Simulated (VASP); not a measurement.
# CrPbO3 (Pm-3m) in VASP: notebook

CrPbO3 is run at these levels: PBEsol+U; tasks: single point.

Everything below comes from runs of VASP 6.6.1. Logs are shortened: lines on timing, memory, paths and dates and some standing lists are left out, and cuts for length are marked.

### Step 1. The cell of the first run

The structure is cubic, space group Pm-3m (No. 221). The conventional cell has a = 3.917 Å, b = 3.917 Å, c = 3.917 Å, α = 90.00°, β = 90.00°, γ = 90.00°. Within 2.6 Å of Cr (site symmetry m-3m) lie 6 O at 1.96 Å. Within 3.7 Å of Pb (site symmetry m-3m) lie 12 O at 2.77 Å and 8 Cr at 3.39 Å. Within 2.6 Å of O (site symmetry 4/mmm) lie 2 Cr at 1.96 Å.

### Step 2. Single point, PBEsol+U, collinear spin, ferromagnetic start

INCAR reads:

```
SYSTEM = CrPbO3
  ALGO = Normal
  EDIFF = 1E-6
  ENCUT = 520
  GGA = PS
  ISIF = 2
  ISMEAR = -1
  ISPIN = 2
  LASPH = .True.
  LCHARG = .False.
  LDAU = .True.
  LDAUJ = 0 0 0
  LDAUL = 2 -1 -1
  LDAUPRINT = 1
  LDAUTYPE = 2
  LDAUU = 2 0 0
  LMAXMIX = 4
  LORBIT = 11
  LREAL = .False.
  LWAVE = .False.
  MAGMOM = 3 0 0 0 0
  NBANDS = 34
  NELM = 150
  PREC = Accurate
  SIGMA = 0.05
```

KPOINTS reads:

```
k-points
0
Gamma
  6 6 6
  0 0 0
```

POSCAR reads:

```
CrPbO3
1.0
    3.9170600000      0.0000000000      0.0000000000
    0.0000000000      3.9170600000      0.0000000000
    0.0000000000      0.0000000000      3.9170600000
Cr Pb O
1 1 3
Direct
    0.0000000000      0.0000000000      0.0000000000
    0.5000000000      0.5000000000      0.5000000000
    0.0000000000      0.0000000000      0.5000000000
    0.0000000000      0.5000000000      0.0000000000
    0.5000000000      0.0000000000      0.0000000000
```

Potentials or basis: VASP PAW PBE potentials, release 64 (Cr_pv, Pb_d, O).

On the command line:

```
cat potpaw_PBE.64/Cr_pv/POTCAR potpaw_PBE.64/Pb_d/POTCAR potpaw_PBE.64/O/POTCAR > POTCAR
mpirun -np 1 vasp_std > vasp.out
```

OUTCAR:

```text
SYSTEM = CrPbO3
   EDIFF = 1E-6
   ENCUT = 520
   GGA = PS
   ISIF = 2
   ISMEAR = -1
   ISPIN = 2
   LASPH = .True.
   LORBIT = 11
   LREAL = .False.
   NELM = 150
   PREC = Accurate

 ion  position               nearest neighbor table
   1  0.000  0.000  0.000-   3 1.96   4 1.96   5 1.96   3 1.96   4 1.96   5 1.96   2 3.39   2 3.39
                             2 3.39   2 3.39   2 3.39   2 3.39   2 3.39   2 3.39
   2  0.500  0.500  0.500-   3 2.77   4 2.77   5 2.77   4 2.77   5 2.77   3 2.77   5 2.77   5 2.77
                             3 2.77   4 2.77   4 2.77   3 2.77   1 3.39   1 3.39   1 3.39   1 3.39
   3  0.000  0.000  0.500-   1 1.96   1 1.96   2 2.77   2 2.77   2 2.77   2 2.77
   4  0.000  0.500  0.000-   1 1.96   1 1.96   2 2.77   2 2.77   2 2.77   2 2.77
   5  0.500  0.000  0.000-   1 1.96   1 1.96   2 2.77   2 2.77   2 2.77   2 2.77

  LATTYP: Found a simple cubic cell.
 ALAT       =     3.9170600000

  Lattice vectors:

 A1 = (   3.9170600000,   0.0000000000,   0.0000000000)
 A2 = (   0.0000000000,   3.9170600000,   0.0000000000)
 A3 = (   0.0000000000,   0.0000000000,   3.9170600000)

Analysis of symmetry for initial positions (statically):
=====================================================================
 Subroutine PRICEL returns:
 Original cell was already a primitive cell.

 Routine SETGRP: Setting up the symmetry group for a
 simple cubic supercell.

 Subroutine GETGRP returns: Found 48 space group operations
 (whereof 48 operations were pure point group operations)
 out of a pool of 48 trial point group operations.

The static configuration has the point symmetry O_h .

Analysis of symmetry for dynamics (positions and initial velocities):
=====================================================================
 Subroutine PRICEL returns:
 Original cell was already a primitive cell.

 Routine SETGRP: Setting up the symmetry group for a
 simple cubic supercell.

 Subroutine GETGRP returns: Found 48 space group operations
 (whereof 48 operations were pure point group operations)
 out of a pool of 48 trial point group operations.

The dynamic configuration has the point symmetry O_h .

Analysis of structural, dynamic, and magnetic symmetry:
=====================================================================
 Subroutine PRICEL returns:
 Original cell was already a primitive cell.

 Routine SETGRP: Setting up the symmetry group for a
 simple cubic supercell.
[... 178 lines left out ...]
  o =  0.8001  v =  0.0000 -0.9939  0.0000 -0.1101  0.0000  0.0000  0.0000  0.0000  0.0000  0.0000      0.0000  0.0000  0.0000  0.0000  0.0000  0.0000  0.0000  0.0000  0.0000  0.0000
  o =  0.8001  v =  0.0000 -0.1101  0.0000  0.9939 -0.0000  0.0000  0.0000  0.0000  0.0000  0.0000      0.0000  0.0000  0.0000  0.0000  0.0000  0.0000  0.0000  0.0000  0.0000  0.0000

 number of electron      44.0000000 magnetization       2.0000402

 Free energy of the ion-electron system (eV)
  ---------------------------------------------------
  ext. energy  EPLUGINS =         0.00000000
  ---------------------------------------------------
  free energy    TOTEN  =       -35.86978930 eV

  energy without entropy =      -35.84809406  energy(sigma->0) =      -35.85894168

 E-fermi :   6.2553     XC(G=0): -11.9499

 val. band max:        6.2425286408   @ k =   0.5000   0.3333   0.1667
 cond. band min:       6.2734275112   @ k =   0.5000   0.3333   0.3333
 fundamental gap:      0.0308988704
 Fermi energy:         6.2552978855

 spin component 1

 k-point     1 :       0.0000    0.0000    0.0000
  band No.  band energies     occupation
      1     -38.2601      1.00000
      2     -38.2601      1.00000
      3     -38.2601      1.00000
      4     -12.1831      1.00000
      5     -10.7526      1.00000
      6     -10.7526      1.00000
[... 729 lines left out ...]
     33      16.8586      0.00000
     34      21.0510      0.00000
 Fermi energy:         6.2552978855

 spin component 2

 k-point     1 :       0.0000    0.0000    0.0000
  band No.  band energies     occupation
      1     -35.8915      1.00000
      2     -35.8915      1.00000
      3     -35.8915      1.00000
      4     -12.2697      1.00000
      5     -10.8557      1.00000
      6     -10.8557      1.00000
[... 729 lines left out ...]
     33      17.1433      0.00000
     34      21.3310      0.00000

------------------------ aborting loop because EDIFF is reached ----------------------------------------

  FORCE on cell =-STRESS in cart. coord.  units (eV):
  Direction    XX          YY          ZZ          XY          YZ          ZX
  --------------------------------------------------------------------------------------
  -------------------------------------------------------------------------------------
  Total       -3.6598268     -3.6598268     -3.6598268      0.0000000     -0.0000000      0.0000000
  in kB      -97.5641891    -97.5641891    -97.5641891      0.0000000     -0.0000000      0.0000000
  external PRESSURE =     -97.5641891 kB  Pullay stress =       0.0000000 kB

 VOLUME and BASIS-vectors are now :
 -----------------------------------------------------------------------------
  energy-cutoff  :      520.00
  volume of cell :       60.10
      direct lattice vectors                 reciprocal lattice vectors
     3.917060000  0.000000000  0.000000000     0.255293511  0.000000000  0.000000000
     0.000000000  3.917060000  0.000000000     0.000000000  0.255293511  0.000000000
     0.000000000  0.000000000  3.917060000     0.000000000  0.000000000  0.255293511

 POSITION                                       TOTAL-FORCE (eV/Angst)
 -----------------------------------------------------------------------------------
      0.00000      0.00000      0.00000         0.000000      0.000000      0.000000
      1.95853      1.95853      1.95853         0.000000      0.000000      0.000000
      0.00000      0.00000      1.95853         0.000000      0.000000      0.000000
      0.00000      1.95853      0.00000         0.000000      0.000000      0.000000
      1.95853      0.00000      0.00000         0.000000      0.000000      0.000000
 -----------------------------------------------------------------------------------
    total drift:                                0.000000     -0.000000      0.000000

  FREE ENERGIE OF THE ION-ELECTRON SYSTEM (eV)
  ---------------------------------------------------
  free  energy   TOTEN  =       -35.8697893003 eV

  energy  without entropy=      -35.8480940592  energy(sigma->0) =      -35.85894168

 total charge

# of ion       s       p       d       tot
------------------------------------------
    1        0.319   6.394   3.946  10.659
    2        1.488   0.365   9.862  11.714
    3        1.565   3.390   0.000   4.955
    4        1.565   3.390   0.000   4.955
    5        1.565   3.390   0.000   4.955
--------------------------------------------------
tot          6.502  16.928  13.808  37.238

 magnetization (x)

# of ion       s       p       d       tot
------------------------------------------
    1        0.009   0.016   2.234   2.258
    2       -0.045   0.015  -0.002  -0.031
    3       -0.003  -0.094   0.000  -0.097
    4       -0.003  -0.094   0.000  -0.097
    5       -0.003  -0.094   0.000  -0.097
--------------------------------------------------
tot         -0.044  -0.251   2.232   1.938
```

OSZICAR:

```text
N       E                     dE             d eps       ncg     rms          rms(c)
DAV:   1     0.529866136027E+03    0.52987E+03   -0.22019E+04  2728   0.154E+03
DAV:   2     0.110660035234E+02   -0.51880E+03   -0.47566E+03  2928   0.441E+02
DAV:   3    -0.435034512598E+02   -0.54569E+02   -0.52883E+02  3210   0.156E+02
DAV:   4    -0.454022750497E+02   -0.18988E+01   -0.18884E+01  3304   0.298E+01
DAV:   5    -0.454556225792E+02   -0.53348E-01   -0.53299E-01  3486   0.533E+00    0.287E+01
DAV:   6    -0.433135126707E+02    0.21421E+01   -0.81375E+01  3270   0.604E+01    0.416E+01
DAV:   7    -0.374164027378E+02    0.58971E+01   -0.91615E+01  2996   0.723E+01    0.125E+01
DAV:   8    -0.361998668464E+02    0.12165E+01   -0.35861E+00  3068   0.130E+01    0.538E+00
DAV:   9    -0.358482743785E+02    0.35159E+00   -0.12728E+00  3292   0.736E+00    0.255E+00
DAV:  10    -0.358698103626E+02   -0.21536E-01   -0.15346E-01  3226   0.227E+00    0.126E+00
DAV:  11    -0.358715390365E+02   -0.17287E-02   -0.11110E-01  3188   0.208E+00    0.968E-01
DAV:  12    -0.358691658313E+02    0.23732E-02   -0.31906E-02  3544   0.146E+00    0.348E-01
DAV:  13    -0.358696914879E+02   -0.52566E-03   -0.46097E-03  3234   0.431E-01    0.931E-02
DAV:  14    -0.358697872949E+02   -0.95807E-04   -0.65911E-04  3422   0.259E-01    0.696E-02
DAV:  15    -0.358697871601E+02    0.13474E-06   -0.55215E-04  3512   0.170E-01    0.291E-02
DAV:  16    -0.358697891585E+02   -0.19983E-05   -0.57851E-05  3044   0.556E-02    0.110E-02
DAV:  17    -0.358697893003E+02   -0.14179E-06   -0.53409E-06  2364   0.223E-02
   1 F= -.35869789E+02 E0= -.35858942E+02  d E =-.216952E-01  mag=     2.0001
```

stdout:

```text
POSCAR found type information on POSCAR CrPbO
 POSCAR found :  3 types and       5 ions
 scaLAPACK will be used
 -----------------------------------------------------------------------------
|                                                                             |
|                                                                             |
|     You enforced a specific xc type in the INCAR file but a different       |
|     I HOPE YOU KNOW WHAT YOU ARE DOING!                                     |
|                                                                             |
 -----------------------------------------------------------------------------

 LDA part: xc-table for (Slater+PW92), standard interpolation
 POSCAR, INCAR and KPOINTS ok, starting setup
 FFT: planning ... GRIDC
 FFT: planning ... GRID_SOFT
 FFT: planning ... GRID
 WAVECAR not read
 entering main loop
```

Run time: 1.8 min. Hardware: 1 thread of Intel Xeon Platinum 8259CL at 2.50GHz (Skylake/Cascade Lake), shared host; peak memory 0.23 GiB.

What came out:

- Free energy: -35.8698 eV
- Pressure: -9.8 GPa
- Band gap on the k mesh: zero (filled and empty bands overlap)
- Net moment: 2.00 μB per cell
- Site moments: Cr +2.26; Pb -0.03; O -0.10 μB
- Valence electrons inside the program's atomic spheres: Cr 10.66; Pb 11.71; O 4.96

Levels at points of the mesh, in eV from the Fermi level:
Spin up:
| k point | band 21 | band 22 | band 23 | band 24 | band 25 | band 26 |
| --- | --- | --- | --- | --- | --- | --- |
| (0.00, 0.00, 0.00) | -1.70 | -1.36 | -1.36 | -1.36 | 0.81 | 0.81 |
| (0.50, 0.00, 0.00) | -1.25 | -0.16 | 0.02 | 0.02 | 0.81 | 2.39 |
| (0.50, 0.50, 0.00) | -0.51 | 0.19 | 0.19 | 0.83 | 1.74 | 4.83 |
| (0.50, 0.50, 0.50) | -0.55 | -0.20 | -0.20 | -0.20 | 4.85 | 4.90 |
Spin down:
```tsv
k point	band 17	band 18	band 19	band 20	band 21	band 22	band 23	band 24	band 25	band 26
(0.00, 0.00, 0.00)	-1.83	-1.83	-1.51	-1.51	-1.51	1.72	1.72	1.72	2.42	2.42
(0.50, 0.00, 0.00)	-3.36	-2.06	-1.40	-1.40	-0.26	1.73	2.42	2.57	3.06	3.06
(0.50, 0.50, 0.00)	-3.05	-2.81	-2.81	-1.58	-0.66	3.08	3.08	3.21	3.62	4.84
(0.50, 0.50, 0.50)	-4.64	-4.64	-0.71	-0.71	-0.71	3.33	3.33	3.33	5.96	5.96
```

Eigenvalues of the final occupation matrices:
```
    site  spin  trace               eigenvalues
site 1 d     1   3.11  0.35 0.35 0.80 0.80 0.80
site 1 d     2   0.87  0.10 0.10 0.10 0.28 0.28
```

Caveat: the cell stands under tension; the PAW data sets were made with another functional, which shifts forces and pressure a little; spin-orbit coupling is left out, which moves the levels of the heavy elements; a cell with one magnetic atom can't hold antiferromagnetic order, which such compounds often take.

### Step 3. Single point, PBEsol+U, collinear spin, ferromagnetic start

INCAR reads:

```
SYSTEM = CrPbO3
ALGO = Normal
EDIFF = 1E-7
ENCUT = 520
GGA = PS
ISIF = 2
ISMEAR = -1
ISPIN = 2
LASPH = .TRUE.
LCHARG = .FALSE.
LDAU = .TRUE.
LDAUJ = 0 0 0
LDAUL = 2 -1 -1
LDAUPRINT = 1
LDAUTYPE = 2
LDAUU = 4 0 0
LMAXMIX = 4
LORBIT = 11
LREAL = .FALSE.
LWAVE = .FALSE.
MAGMOM = 3 0 0 0 0
NBANDS = 34
NELM = 150
PREC = Accurate
SIGMA = 0.05
```

KPOINTS reads:

```
k-points
0
G
  6 6 6
  0 0 0
```

POSCAR is that of step 2.

Potentials or basis: VASP PAW PBE potentials, release 64 (Cr_pv, Pb_d, O).

On the command line:

```
cat potpaw_PBE.64/Cr_pv/POTCAR potpaw_PBE.64/Pb_d/POTCAR potpaw_PBE.64/O/POTCAR > POTCAR
mpirun -np 1 vasp_std > vasp.out
```

Wall time 2 min (1 thread of Intel Xeon Platinum 8259CL at 2.50GHz (Skylake/Cascade Lake), shared host); peak memory 0.22 GiB.

The run converged. Its results:

```yaml
Free_energy: -34.3510 eV
Pressure: -7.0 GPa
Band_gap_on_the_k_mesh: zero (filled and empty bands overlap)
Net_moment: 2.02 μB per cell
Site_moments: Cr +2.52; Pb -0.06; O -0.16 μB
Valence_electrons_inside_the_program's_atomic_spheres: Cr 10.66; Pb 11.70; O 4.96
```

Levels at points of the mesh, in eV from the Fermi level:
Spin up:
```tsv
k point	band 20	band 21	band 22	band 23	band 24	band 25	band 26	band 27
(0.00, 0.00, 0.00)	-1.30	-1.30	-0.95	-0.95	-0.95	1.52	1.52	5.19
(0.50, 0.00, 0.00)	-0.84	-0.84	-0.05	-0.05	0.22	1.53	2.78	3.80
(0.50, 0.50, 0.00)	-2.61	-0.09	0.19	0.19	0.88	2.41	5.11	5.19
(0.50, 0.50, 0.50)	-0.46	-0.46	-0.14	-0.14	-0.14	5.19	5.53	5.53
```
Spin down:
```
           k point  band 19  band 20  band 21  band 22  band 23  band 24
(0.00, 0.00, 0.00)    -1.19    -1.19    -1.19     3.10     3.10     3.10
(0.50, 0.00, 0.00)    -1.10    -1.10     0.01     2.87     3.10     3.46
(0.50, 0.50, 0.00)    -2.39    -1.18    -0.38     4.18     4.38     4.38
(0.50, 0.50, 0.50)    -0.43    -0.43    -0.43     4.70     4.70     4.70
```

Eigenvalues of the final occupation matrices:
| site | spin | trace | eigenvalues |
| --- | --- | --- | --- |
| site 1 d | 1 | 3.23 | 0.34 0.34 0.85 0.85 0.85 |
| site 1 d | 2 | 0.74 | 0.08 0.08 0.08 0.25 0.25 |

Caveat: the cell stands under tension; the PAW data sets were made with another functional, which shifts forces and pressure a little; spin-orbit coupling is left out, which moves the levels of the heavy elements; a cell with one magnetic atom can't hold antiferromagnetic order, which such compounds often take. The state reached can hang on the start; a lower one may exist.

The gap in the log of VASP goes by the Fermi energy; the results here count the filled bands.